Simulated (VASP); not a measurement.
# RbPdCl3 (Pm-3m) in VASP: further runs

The runs below take RbPdCl3 through single point, relaxation of cell and atoms, with PBEsol.

All numbers are computed with VASP 6.6.1; they aren't measurements. Logs are shortened: lines on timing, memory, paths and dates and some standing lists are left out, and cuts for length are marked.

## 1. The cell of the first run

The structure is cubic, space group Pm-3m (No. 221). The conventional cell has a = 4.892 Å, b = 4.892 Å, c = 4.892 Å, α = 90.00°, β = 90.00°, γ = 90.00°. Within 4.5 Å of Rb (site symmetry m-3m) lie 12 Cl at 3.46 Å and 8 Pd at 4.24 Å. Pd (site symmetry m-3m) has 6 Cl at 2.45 Å within 3.2 Å. Cl (site symmetry 4/mmm) has 2 Pd at 2.45 Å within 3.2 Å.

## 2. Single point, PBEsol

File INCAR:

```
PREC = Accurate
ENCUT = 520
EDIFF = 1E-7
ISMEAR = -1
SIGMA = 0.05
LREAL = F
LASPH = T
NELM = 80
ALGO = Normal
ISIF = 2
LWAVE = F
LCHARG = F
GGA = PS
NBANDS = 28
```

File KPOINTS:

```
regular mesh
0
Gamma
  5 5 5
```

File POSCAR:

```
RbPdCl3
1.0
    4.8919239615      0.0000000000      0.0000000000
    0.0000000000      4.8919239615      0.0000000000
    0.0000000000      0.0000000000      4.8919239615
Rb Pd Cl
1 1 3
Direct
    0.0000000000      0.0000000000      0.0000000000
    0.5000000000      0.5000000000      0.5000000000
    0.0000000000      0.5000000000      0.5000000000
    0.5000000000      0.0000000000      0.5000000000
    0.5000000000      0.5000000000      0.0000000000
```

Potentials or basis: VASP PAW PBE potentials, release 64 (Rb_sv, Pd, Cl).

Command:

```bash
$ cat potpaw_PBE.64/Rb_sv/POTCAR potpaw_PBE.64/Pd/POTCAR potpaw_PBE.64/Cl/POTCAR > POTCAR
$ mpirun -np 1 vasp_std > vasp.out
```

OUTCAR:

```text
PREC = Accurate
   ENCUT = 520
   EDIFF = 1E-7
   ISMEAR = -1
   LREAL = F
   LASPH = T
   NELM = 80
   ISIF = 2
   GGA = PS

 ion  position               nearest neighbor table
   1  0.000  0.000  0.000-   3 3.46   4 3.46   5 3.46   3 3.46   4 3.46   3 3.46   5 3.46   3 3.46
                             4 3.46   5 3.46   4 3.46   5 3.46   2 4.24   2 4.24   2 4.24   2 4.24
   2  0.500  0.500  0.500-   3 2.45   4 2.45   5 2.45   5 2.45   4 2.45   3 2.45   1 4.24   1 4.24
                             1 4.24   1 4.24   1 4.24   1 4.24   1 4.24   1 4.24
   3  0.000  0.500  0.500-   2 2.45   2 2.45   1 3.46   1 3.46   1 3.46   1 3.46
   4  0.500  0.000  0.500-   2 2.45   2 2.45   1 3.46   1 3.46   1 3.46   1 3.46
   5  0.500  0.500  0.000-   2 2.45   2 2.45   1 3.46   1 3.46   1 3.46   1 3.46

  LATTYP: Found a simple cubic cell.
 ALAT       =     4.8919239615

  Lattice vectors:

 A1 = (   4.8919239615,   0.0000000000,   0.0000000000)
 A2 = (   0.0000000000,   4.8919239615,   0.0000000000)
 A3 = (   0.0000000000,   0.0000000000,   4.8919239615)

Analysis of symmetry for initial positions (statically):
=====================================================================
 Subroutine PRICEL returns:
 Original cell was already a primitive cell.

 Routine SETGRP: Setting up the symmetry group for a
 simple cubic supercell.

 Subroutine GETGRP returns: Found 48 space group operations
 (whereof 48 operations were pure point group operations)
 out of a pool of 48 trial point group operations.

The static configuration has the point symmetry O_h .

Analysis of symmetry for dynamics (positions and initial velocities):
=====================================================================
 Subroutine PRICEL returns:
 Original cell was already a primitive cell.

 Routine SETGRP: Setting up the symmetry group for a
 simple cubic supercell.

 Subroutine GETGRP returns: Found 48 space group operations
 (whereof 48 operations were pure point group operations)
 out of a pool of 48 trial point group operations.

The dynamic configuration has the point symmetry O_h .

 Subroutine INISYM returns: Found 48 space group operations
 (whereof 48 operations are pure point group operations),
 and found     1 'primitive' translations

----------------------------------------------------------------------------------------

                                     Primitive cell

  volume of cell :     117.0682

  direct lattice vectors                    reciprocal lattice vectors
     4.891923961  0.000000000  0.000000000     0.204418549  0.000000000  0.000000000
     0.000000000  4.891923961  0.000000000     0.000000000  0.204418549  0.000000000
     0.000000000  0.000000000  4.891923961     0.000000000  0.000000000  0.204418549

  length of vectors
     4.891923961  4.891923961  4.891923961     0.204418549  0.204418549  0.204418549

  position of ions in fractional coordinates (direct lattice)
     0.000000000  0.000000000  0.000000000
     0.500000000  0.500000000  0.500000000
     0.000000000  0.500000000  0.500000000
     0.500000000  0.000000000  0.500000000
     0.500000000  0.500000000  0.000000000

  ion indices of the primitive-cell ions
   primitive index   ion index
                 1           1
                 2           2
                 3           3
                 4           4
                 5           5

----------------------------------------------------------------------------------------

 KPOINTS: regular mesh

Automatic generation of k-mesh.
 Grid dimensions read from file:
 generate k-points for:    5    5    5

 Generating k-lattice:

  Cartesian coordinates                     Fractional coordinates (reciprocal lattice)
     0.040883710  0.000000000  0.000000000     0.200000000  0.000000000  0.000000000
     0.000000000  0.040883710  0.000000000     0.000000000  0.200000000  0.000000000
     0.000000000  0.000000000  0.040883710     0.000000000  0.000000000  0.200000000

  Length of vectors
     0.040883710  0.040883710  0.040883710

  Shift w.r.t. Gamma in fractional coordinates (k-lattice)
     0.000000000  0.000000000  0.000000000

 Subroutine IBZKPT returns following result:
 ===========================================

 Found     10 irreducible k-points:

 Following reciprocal coordinates:
            Coordinates               Weight
  0.000000  0.000000  0.000000      1.000000
  0.200000  0.000000  0.000000      6.000000
  0.400000  0.000000  0.000000      6.000000
  0.200000  0.200000  0.000000     12.000000
  0.400000  0.200000  0.000000     24.000000
  0.400000  0.400000  0.000000     12.000000
  0.200000  0.200000  0.200000      8.000000
  0.400000  0.200000  0.200000     24.000000
  0.400000  0.400000  0.200000     24.000000
  0.400000  0.400000  0.400000      8.000000
   k-points           NKPTS =     10   k-points in BZ     NKDIM =     10   number of bands    NBANDS=     28
   number of dos      NEDOS =    301   number of ions     NIONS =      5
   total plane-waves  NPLWV =  46656
   dimension x,y,z NGX =    36 NGY =   36 NGZ =   36
   dimension x,y,z NGXF=    72 NGYF=   72 NGZF=   72
   ions per type =               1   1   3
   NGX,Y,Z   is equivalent  to a cutoff of  12.23, 12.23, 12.23 a.u.
   NGXF,Y,Z  is equivalent  to a cutoff of  24.47, 24.47, 24.47 a.u.
 SYSTEM =  unknown system
   PREC   = accura    normal or accurate (medium, high low for compatibility)
   ISTART =      0    job   : 0-new  1-cont  2-samecut
   ICHARG =      2    charge: 1-file 2-atom 10-const
   ISPIN  =      1    spin polarized calculation?
   LNONCOLLINEAR =      F non collinear calculations
   LSORBIT =      F    spin-orbit coupling
   LASPH  =      T    aspherical Exc in radial PAW
   ENCUT  =  520.0 eV  38.22 Ry    6.18 a.u.   9.10  9.10  9.10*2*pi/ulx,y,z
   NELM   =     80;   NELMIN=  2; NELMDL= -5     # of ELM steps
   EDIFF  = 0.1E-06   stopping-criterion for ELM
   LREAL  =      F    real-space projection
   EDIFFG = 0.1E-05   stopping-criterion for IOM
   NSW    =      0    number of steps for IOM
   IBRION =     -1    ionic relax: 0-MD 1-quasi-New 2-CG
   NFREE  =      0    steps in history (QN), initial steepest desc. (CG)
   ISIF   =      2    stress and relaxation
   ISYM   =      2    0-nonsym 1-usesym 2-fastsym
   POTIM  = 0.5000    time-step for ionic-motion
   TEBEG  =    0.0;   TEEND  =   0.0 temperature during run
   PSTRESS=    0.0 pullay stress
   NELECT =      40.0000    total number of electrons
   NUPDOWN=      -1.0000    fix difference up-down
   EMIN   =  10.00;   EMAX   =-10.00  energy-range for DOS
   EFERMI =   0.00;   METHOD = LEGACY
   ISMEAR =    -1;   SIGMA  =   0.05  broadening in eV -4-tet -1-fermi 0-gaus
   EFERMI_NEDOS =   21; number of points for ismear=-14 and -15
   IALGO  =     38    algorithm
   IMIX   =      4    mixing-type and parameters
     AMIX     =   0.40;   BMIX     =  1.00
     AMIX_MAG =   1.60;   BMIX_MAG =  1.00
  volume/ion in A,a.u.               =      23.41       158.00
  Fermi-wavevector in a.u.,A,eV,Ry     =   1.144498  2.162788 17.821948  1.309876
  Thomas-Fermi vector in A             =   2.281190
   LORBIT       =      0    0 simple, 1 ext, 2 COOP (PROOUT), +10 PAW based schemes
   GGA     = PS    functional components
   LHFCALC =     F    Hartree Fock is set to
   AEXX    =    0.0000 exact exchange contribution
   IVDW    =     0    specifies the selected vdW correction
   LEPSILON=     F    determine dielectric tensor
   LRPA    =     F    only Hartree local field effects (RPA)
 non-spin polarized calculation
  energy-cutoff  :      520.00
  volume of cell :      117.07
 maximum number of plane-waves:      3174
   NGX = 19   NGY = 19   NGZ = 19

 number of electron      40.0000018 magnetization

 Free energy of the ion-electron system (eV)
  ---------------------------------------------------
  ext. energy  EPLUGINS =         0.00000000
  ---------------------------------------------------
  free energy    TOTEN  =       -18.48630949 eV

  energy without entropy =      -18.47574454  energy(sigma->0) =      -18.48102702

 E-fermi :   2.4416     XC(G=0):  -9.4365

 val. band max:        2.3175067813   @ k =   0.2000   0.2000   0.0000
 cond. band min:       2.5913251521   @ k =   0.4000   0.4000   0.2000
 fundamental gap:      0.2738183708
 Fermi energy:         2.4415603666

 k-point     1 :       0.0000    0.0000    0.0000
  band No.  band energies     occupation
      1     -22.8197      2.00000
      2     -12.8661      2.00000
      3     -12.0341      2.00000
      4     -12.0341      2.00000
      5      -6.9842      2.00000
      6      -6.9842      2.00000
[... 20 lines left out ...]
     27       9.6131      0.00000
     28       9.6131      0.00000

 k-point     2 :       0.2000    0.0000    0.0000
  band No.  band energies     occupation
      1     -22.8184      2.00000
      2     -12.7984      2.00000
      3     -12.0687      2.00000
      4     -12.0304      2.00000
      5      -6.9735      2.00000
      6      -6.9735      2.00000
[... 20 lines left out ...]
     27       9.9934      0.00000
     28       9.9934      0.00000

 k-point     3 :       0.4000    0.0000    0.0000
  band No.  band energies     occupation
      1     -22.8164      2.00000
      2     -12.6721      2.00000
      3     -12.1384      2.00000
      4     -12.0243      2.00000
      5      -6.9561      2.00000
      6      -6.9561      2.00000
[... 20 lines left out ...]
     27      10.9531      0.00000
     28      10.9531      0.00000

 k-point     4 :       0.2000    0.2000    0.0000
  band No.  band energies     occupation
      1     -22.8172      2.00000
      2     -12.7270      2.00000
      3     -12.0803      2.00000
      4     -12.0463      2.00000
      5      -6.9789      2.00000
      6      -6.9631      2.00000
[... 144 lines left out ...]
     27      10.6643      0.00000
     28      10.9100      0.00000

 k-point     9 :       0.4000    0.4000    0.2000
  band No.  band energies     occupation
      1     -22.8125      2.00000
      2     -12.3519      2.00000
      3     -12.1414      2.00000
      4     -12.1124      2.00000
      5      -7.0111      2.00000
      6      -7.0084      2.00000
[... 20 lines left out ...]
     27      10.7321      0.00000
     28      11.0047      0.00000

 k-point    10 :       0.4000    0.4000    0.4000
  band No.  band energies     occupation
      1     -22.8109      2.00000
      2     -12.2201      2.00000
      3     -12.1238      2.00000
      4     -12.1238      2.00000
      5      -7.0643      2.00000
      6      -7.0643      2.00000
[... 20 lines left out ...]
     27      11.3489      0.00000
     28      11.3489      0.00000

------------------------ aborting loop because EDIFF is reached ----------------------------------------

  FORCE on cell =-STRESS in cart. coord.  units (eV):
  Direction    XX          YY          ZZ          XY          YZ          ZX
  --------------------------------------------------------------------------------------
  -------------------------------------------------------------------------------------
  Total        0.0097075      0.0097075      0.0097075     -0.0000000     -0.0000000     -0.0000000
  in kB        0.1328552      0.1328552      0.1328552     -0.0000000     -0.0000000     -0.0000000
  external PRESSURE =       0.1328552 kB  Pullay stress =       0.0000000 kB

 VOLUME and BASIS-vectors are now :
 -----------------------------------------------------------------------------
  energy-cutoff  :      520.00
  volume of cell :      117.07
      direct lattice vectors                 reciprocal lattice vectors
     4.891923961  0.000000000  0.000000000     0.204418549  0.000000000  0.000000000
     0.000000000  4.891923961  0.000000000     0.000000000  0.204418549  0.000000000
     0.000000000  0.000000000  4.891923961     0.000000000  0.000000000  0.204418549

 POSITION                                       TOTAL-FORCE (eV/Angst)
 -----------------------------------------------------------------------------------
      0.00000      0.00000      0.00000         0.000000      0.000000      0.000000
      2.44596      2.44596      2.44596         0.000000      0.000000      0.000000
      0.00000      2.44596      2.44596         0.000000      0.000000      0.000000
      2.44596      0.00000      2.44596         0.000000      0.000000      0.000000
      2.44596      2.44596      0.00000         0.000000      0.000000      0.000000
 -----------------------------------------------------------------------------------
    total drift:                                0.000000      0.000000      0.000000

  FREE ENERGIE OF THE ION-ELECTRON SYSTEM (eV)
  ---------------------------------------------------
  free  energy   TOTEN  =       -18.4863094929 eV

  energy  without entropy=      -18.4757445414  energy(sigma->0) =      -18.48102702
```

Run time: 37 s. Hardware: 1 thread of Intel Xeon 8259CL, shared host; peak memory 0.21 GiB.

Results:

```yaml
Free_energy: -18.4863 eV
Pressure: 0.0 GPa
Band_gap_on_the_k_mesh: zero (bands 20 and 21 overlap by 3.56 eV)
```

Levels at points of the mesh, in eV from the Fermi level:
```csv
k point,band 17,band 18,band 19,band 20,band 21,band 22,band 23,band 24
"(0.00, 0.00, 0.00)",-1.85,-1.85,-1.80,-1.80,-1.80,3.64,4.56,5.45
```

Caveat: the PAW data sets were made with another functional, which shifts forces and pressure a little.

(Continued in part 2 of 2.)

The gap in the log of VASP goes by the Fermi energy; the results here count the filled bands.